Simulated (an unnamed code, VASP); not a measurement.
# Cross-check of GeSe between VASP and the unnamed code, part 2 of 2

One calculation is typed for both programs; each brings its own data sets. How far apart do they land? Of the first pair: The structure shown is the start of the unnamed-code relaxation below; VASP solves that cell, so the two are compared at the walk's first step.

VASP 6.6.1 and the unnamed code.

So far. Step 3 (VASP: single point, PBEsol with D3(BJ), start cell …): The run ends at a pressure of -0.89 GPa, with forces up to 0.12 eV/Å.

### Step 6. VASP: single point, PBEsol with D3(BJ), cell relaxed in part, pair 2

Level of this step: PBEsol with D3(BJ); plane waves and PAW (Ge_d, Se) (VASP).

The same cell, functional, mesh and smearing now go to VASP, with its own data sets.

INCAR reads:

```
SYSTEM = GeSe
PREC = Accurate
ENCUT = 500
EDIFF = 1E-06
NELM = 120
ISMEAR = 0
SIGMA = 0.01
LREAL = .FALSE.
ALGO = Normal
GGA = PS
IVDW = 12
NBANDS = 49
LORBIT = 11
LWAVE = .FALSE.
LCHARG = .FALSE.
ISIF = 2
LASPH = .TRUE.
GGA_COMPAT = .FALSE.
EFERMI = MIDGAP
KPAR = 2
```

POSCAR reads:

```
GeSe
1.0
   10.7073581129      0.0000000000      0.0000000000
    0.0000000000      3.8428971020      0.0000000000
    0.0000000000      0.0000000000      4.2890771756
Ge Se
4 4
Direct
    0.1210969619      0.7500000000      0.8936207438
    0.6210969619      0.7500000000      0.6063792562
    0.3789030381      0.2500000000      0.3936207438
    0.8789030381      0.2500000000      0.1063792562
    0.8564282221      0.7500000000      0.5029110008
    0.3564282221      0.7500000000      0.9970889992
    0.6435717779      0.2500000000      0.0029110008
    0.1435717779      0.2500000000      0.4970889992
```

KPOINTS reads:

```
Automatic mesh
0
Gamma
4 8 8
0 0 0
```

Potentials, in the order of the species: Ge_d and Se (PBE family, release 64).

Run with:

```
$ mpirun -np 2 vasp_std
```

Numbers of over 12 decimals in the logs are rounded to 6 here.

Output:

```text
[banner, memory and clock lines left out]
running    2 mpi-ranks, on    1 nodes
[...]
[... a notice as in an earlier step ...]

 LDA part: xc-table for (Slater+PW92), standard interpolation
 POSCAR, INCAR and KPOINTS ok, starting setup
[...]
entering main loop
       N       E                     dE             d eps       ncg     rms          rms(c)
DAV:   1     0.904547808785E+03    0.90455E+03   -0.35560E+04  9256   0.346E+03
DAV:   2     0.144312601917E+03   -0.76024E+03   -0.72852E+03  7350   0.956E+02
DAV:   3    -0.231711539135E+02   -0.16748E+03   -0.15978E+03  8455   0.227E+02
DAV:   4    -0.369126092557E+02   -0.13741E+02   -0.13409E+02  8907   0.707E+01
[...]
DAV:  11    -0.369874673267E+02   -0.88451E-05   -0.31348E-05  9878   0.400E-02    0.906E-03
DAV:  12    -0.369874643855E+02    0.29413E-05   -0.99662E-06  8547   0.207E-02    0.323E-03
DAV:  13    -0.369874643266E+02    0.58895E-07   -0.12281E-06  5529   0.828E-03
   1 F= -.39525405E+02 E0= -.39525405E+02  d E =0.000000E+00
```

Hardware: 2 MPI ranks of AMD EPYC 7B13 (Zen 3), shared host.

Parts of OUTCAR (step 6):

```text
 Edisp (eV)   -2.53794

  Total       0.02147     0.02480     0.00822     0.00000     0.00000     0.00000
  in kB       0.19493     0.22511     0.07466     0.00000     0.00000     0.00000
  external pressure =        0.16 kB  Pullay stress =        0.00 kB

 POSITION                                       TOTAL-FORCE (eV/Angst)
 -----------------------------------------------------------------------------------
      1.29663      2.88217      3.83281        -0.013367      0.000000      0.013638
      6.65031      2.88217      2.60081        -0.013367     -0.000000     -0.013638
      4.05705      0.96072      1.68827         0.013367      0.000000      0.013638
      9.41073      0.96072      0.45627         0.013367      0.000000     -0.013638
      9.17008      2.88217      2.15702         0.009617     -0.000000      0.011103
      3.81640      2.88217      4.27659         0.009617     -0.000000     -0.011103
      6.89095      0.96072      0.01249        -0.009617     -0.000000      0.011103
      1.53727      0.96072      2.13205        -0.009617     -0.000000     -0.011103
 -----------------------------------------------------------------------------------
    total drift:                               -0.000000     -0.000000      0.000000

  FREE ENERGIE OF THE ION-ELECTRON SYSTEM (eV)
  ---------------------------------------------------
  free  energy   TOTEN  =       -39.5254047793 eV

  energy  without entropy=      -39.5254047793  energy(sigma->0) =      -39.52540478

[... 1 part as in an earlier step ...]

[... 2 further parts left out ...]
[key lines of the parts left out:]
E-fermi :   4.9658
```

The run ends at a pressure of 0.02 GPa, with forces up to 0.019 eV/Å.

### Step 7. Comparison

What differs besides the data sets and the points named for the pairs above, as far as they apply: the data sets hold 120 valence electrons in the unnamed code (on its PAW soft_1 files) and 80 in VASP; the cutoff is 420 eV in the unnamed code and 500 eV in VASP; the unnamed code's pressure holds a Pulay correction, VASP's none. Total energies have different zeros and are not compared.

Both answers:

| quantity | unnamed code | VASP | difference |
| --- | --- | --- | --- |
| pressure (GPa) | -0.05 | 0.02 | -0.06 |
| gap on the k mesh (eV) | 0.471 | 0.462 | +0.009 |

The largest component of a force difference here is 14 meV/Å. A gap on the mesh is an upper bound, since the band edges may lie between its points.

### Step 8. The unnamed code: relaxation, PBEsol with D3(BJ)

The two programs are compared at the cell with which this relaxation starts, whose forces are those of its first step. The cell compared in this pair holds 164.83 Å³, against 176.48 Å³ for the pair before.

The structure compared here is the start of the unnamed-code relaxation; VASP solves that cell, so the two are compared at the walk's first step.

input.yaml reads:

```yaml
crystal:
  lattice:
    - [10.5492657574, 0.0, 0.0]
    - [0.0, 3.8600270662, 0.0]
    - [0.0, 0.0, 4.0478246519]
  atoms:
    - { symbol: Ge, position: [0.1126700561, 0.75, 0.9273388905] }
    - { symbol: Ge, position: [0.6126700561, 0.75, 0.5726611095] }
    - { symbol: Ge, position: [0.3873299439, 0.25, 0.4273388905] }
    - { symbol: Ge, position: [0.8873299439, 0.25, 0.0726611095] }
    - { symbol: Se, position: [0.8589718059, 0.75, 0.5106363777] }
    - { symbol: Se, position: [0.3589718059, 0.75, -0.0106363777] }
    - { symbol: Se, position: [0.6410281941, 0.25, 1.0106363777] }
    - { symbol: Se, position: [0.1410281941, 0.25, 0.4893636223] }
kpoints:
  mp_grid: { grid: [4, 8, 8] }
hamiltonian:
  xc: pbesol
  dispersion: d3bj
  pseudopotentials: { kind: paw, paw: { folder: soft_1 }, xc_functional: pbe }
scf:
  occupations: { method: gaussian, width: 0.01 }
output:
  forces: true
  stress: true
  eigenvalues: true
relax:
  adjacent_minimum: "off"
  f_tol: 0.001
  max_steps: 60
  cell: { stress_tol: 0.01, fix: [volume] }
```

Run with:

```
$ dft run input.yaml --threads 4 --pin off --max-ram 16384MiB --backend cpu --events-out ev --progress --plain --runs-dir out
```

Output:

```text
[...]
Crystal: 8 atoms, lattice volume = 164.829 Å³
Basis set: ecut = 420 eV, 3207 PW (Γ), exchange–correlation on 144×54×60 points (8 copies of the dense FFT grid, shifted against one another)
Bands: 72, of which v1, the nominal top of the filled ones, is band 60 counted from 1 (59 counted from 0)
Symmetry: 8 space group operations
[...]
k-points: 75 of 256
[...]
atoms:
    - { symbol: Ge, position: [0.115303, 0.750000, 0.903676] }
    - { symbol: Ge, position: [0.615303, 0.750000, 0.596324] }
    - { symbol: Ge, position: [0.384697, 0.250000, 0.403676] }
    - { symbol: Ge, position: [0.884697, 0.250000, 0.096324] }
    - { symbol: Se, position: [0.857137, 0.750000, 0.508398] }
    - { symbol: Se, position: [0.357137, 0.750000, -0.00839834] }
    - { symbol: Se, position: [0.642863, 0.250000, 1.008398] }
    - { symbol: Se, position: [0.142863, 0.250000, 0.491602] }
[key lines of the parts left out:]
SCF converged after 10 iterations
Free energy (F): -38715.294043 eV
Fermi energy:    10.094094 eV
P = ⅓ Tr σ = 0.3938 GPa (3.938 kbar)
```

The job ended after 1.7 min (4 threads of Intel Xeon Platinum 8488C (Sapphire Rapids), shared host; peak memory 1.1 GiB).

### Step 9. VASP: single point, PBEsol with D3(BJ), start cell, pair 3

The same cell, functional, mesh and smearing now go to VASP, with its own data sets.

Changes to INCAR since step 6:

```diff
@@ -2,3 +2,3 @@
 PREC = Accurate
-ENCUT = 500
+ENCUT = 410
 EDIFF = 1E-06
@@ -18,3 +18,2 @@
 GGA_COMPAT = .FALSE.
-EFERMI = MIDGAP
 KPAR = 2
```

POSCAR reads:

```
GeSe
1.0
   10.5492660000      0.0000000000      0.0000000000
    0.0000000000      3.8600270000      0.0000000000
    0.0000000000      0.0000000000      4.0478250000
Ge Se
4 4
Direct
    0.1126700426      0.7500000000      0.9273388178
    0.6126700426      0.7500000000      0.5726610588
    0.3873299574      0.2500000000      0.4273388178
    0.8873299574      0.2500000000      0.0726610587
    0.8589717996      0.7500000000      0.5106363294
    0.3589717996      0.7500000000      0.9893635471
    0.6410282004      0.2500000000      0.0106363294
    0.1410282004      0.2500000000      0.4893635471
```

KPOINTS is that of step 6.

Run with:

```
$ mpirun -np 2 vasp_std
```

Output:

```text
[... set-up lines as in an earlier step ...]
 entering main loop
       N       E                     dE             d eps       ncg     rms          rms(c)
DAV:   1     0.834621468926E+03    0.83462E+03   -0.31627E+04  9183   0.320E+03
DAV:   2     0.126421623998E+03   -0.70820E+03   -0.67895E+03  7350   0.871E+02
DAV:   3    -0.251535876232E+02   -0.15158E+03   -0.14448E+03  8441   0.212E+02
DAV:   4    -0.368077391759E+02   -0.11654E+02   -0.11423E+02  8930   0.650E+01
[...]
DAV:  11    -0.368048743785E+02   -0.15293E-04   -0.72061E-05  8512   0.409E-02    0.146E-02
DAV:  12    -0.368048674035E+02    0.69750E-05   -0.28990E-05  9997   0.353E-02    0.489E-03
DAV:  13    -0.368048671707E+02    0.23279E-06   -0.45322E-06  7082   0.153E-02
   1 F= -.39450205E+02 E0= -.39450141E+02  d E =-.127658E-03
```

Hardware: 2 MPI ranks of AMD EPYC 7B13 (Zen 3), shared host.

OUTCAR, selected parts (step 9):

```text
 Edisp (eV)   -2.64534

  Total      -2.09399    -1.65498    -1.61662     0.00000    -0.00000     0.00000
  in kB     -20.35401   -16.08677   -15.71389     0.00000    -0.00000     0.00000
  external pressure =      -17.38 kB  Pullay stress =        0.00 kB

 POSITION                                       TOTAL-FORCE (eV/Angst)
 -----------------------------------------------------------------------------------
      1.18859      2.89502      3.75371         0.352964     -0.000000     -0.245734
      6.46322      2.89502      2.31803         0.352964     -0.000000      0.245734
      4.08605      0.96501      1.72979        -0.352964     -0.000000     -0.245734
      9.36068      0.96501      0.29412        -0.352964      0.000000      0.245734
      9.06152      2.89502      2.06697        -0.235429      0.000000     -0.203010
      3.78689      2.89502      4.00477        -0.235429      0.000000      0.203010
      6.76238      0.96501      0.04305         0.235429      0.000000     -0.203010
      1.48774      0.96501      1.98086         0.235429      0.000000      0.203010
 -----------------------------------------------------------------------------------
    total drift:                                0.000000      0.000000      0.000444

  FREE ENERGIE OF THE ION-ELECTRON SYSTEM (eV)
  ---------------------------------------------------
  free  energy   TOTEN  =       -39.4502046089 eV

  energy  without entropy=      -39.4500769511  energy(sigma->0) =      -39.45014078

[... 1 part as in an earlier step ...]

[... 2 further parts left out ...]
[key lines of the parts left out:]
E-fermi :   5.5197
```

The run ends at a pressure of -1.74 GPa, with forces up to 0.43 eV/Å.

### Step 10. Comparison

What differs besides the data sets and the points named for the pairs above, as far as they apply: the data sets hold 120 valence electrons in the unnamed code (on its PAW soft_1 files) and 80 in VASP. Total energies have different zeros and are not compared.

Forces (eV/Å; atoms numbered as in POSCAR):

| atom | unnamed code x, y, z | VASP x, y, z |
| --- | --- | --- |
| Ge1 | 0.363, 0.000, -0.253 | 0.353, 0.000, -0.246 |
| Ge2 | 0.363, 0.000, 0.253 | 0.353, 0.000, 0.246 |
| Ge3 | -0.363, 0.000, -0.253 | -0.353, 0.000, -0.246 |
| Ge4 | -0.363, 0.000, 0.253 | -0.353, 0.000, 0.246 |
| Se5 | -0.244, 0.000, -0.210 | -0.235, 0.000, -0.203 |
| Se6 | -0.244, 0.000, 0.210 | -0.235, 0.000, 0.203 |
| Se7 | 0.244, 0.000, -0.210 | 0.235, 0.000, -0.203 |
| Se8 | 0.244, 0.000, 0.210 | 0.235, 0.000, 0.203 |

The forces differ by 6.7 meV/Å r.m.s., which is 3.1 % of the r.m.s. force of 0.217 eV/Å (both taken over all components).

### Step 11. Summary of results

- r.m.s. force difference (single point, PBEsol with D3(BJ), start cell, pair 1): 9.5 meV/Å
- difference in gap on the k mesh (single point, PBEsol with D3(BJ), cell relaxed in part, pair 2): 0.0087 eV
- r.m.s. force difference (single point, PBEsol with D3(BJ), cell relaxed in part, pair 2): 10 meV/Å
- r.m.s. force difference (single point, PBEsol with D3(BJ), start cell, pair 3): 3.1 % of the r.m.s. force

**Reading.** The r.m.s. force difference is 3.1 % of the r.m.s. force (single point, PBEsol with D3(BJ), start cell, pair 3), at about the 3 % picked in this series as the mark of a large difference. The data sets hold unlike numbers of valence electrons (120 in the unnamed code and 80 in VASP), so part of the differences may come from the potentials. Such differences can come from data sets, numerical settings and the points named under the comparisons, not from the functional's error against experiment.

[Lines on the potential files, build, host, timing and source positions are cut from VASP's logs without a mark.]

[Logs are printed without paths, hosts, clocks, repeated set-up lines and the standing remarks that a program may print on its own settings, such as how far it seeks lower states.]

[Hosts, paths, dates, database ids (printed as entryN), source tags and the programs' standing remarks are cut or masked in the printed files.]

[VASP runs that did not converge can be left out without a line of their own.]
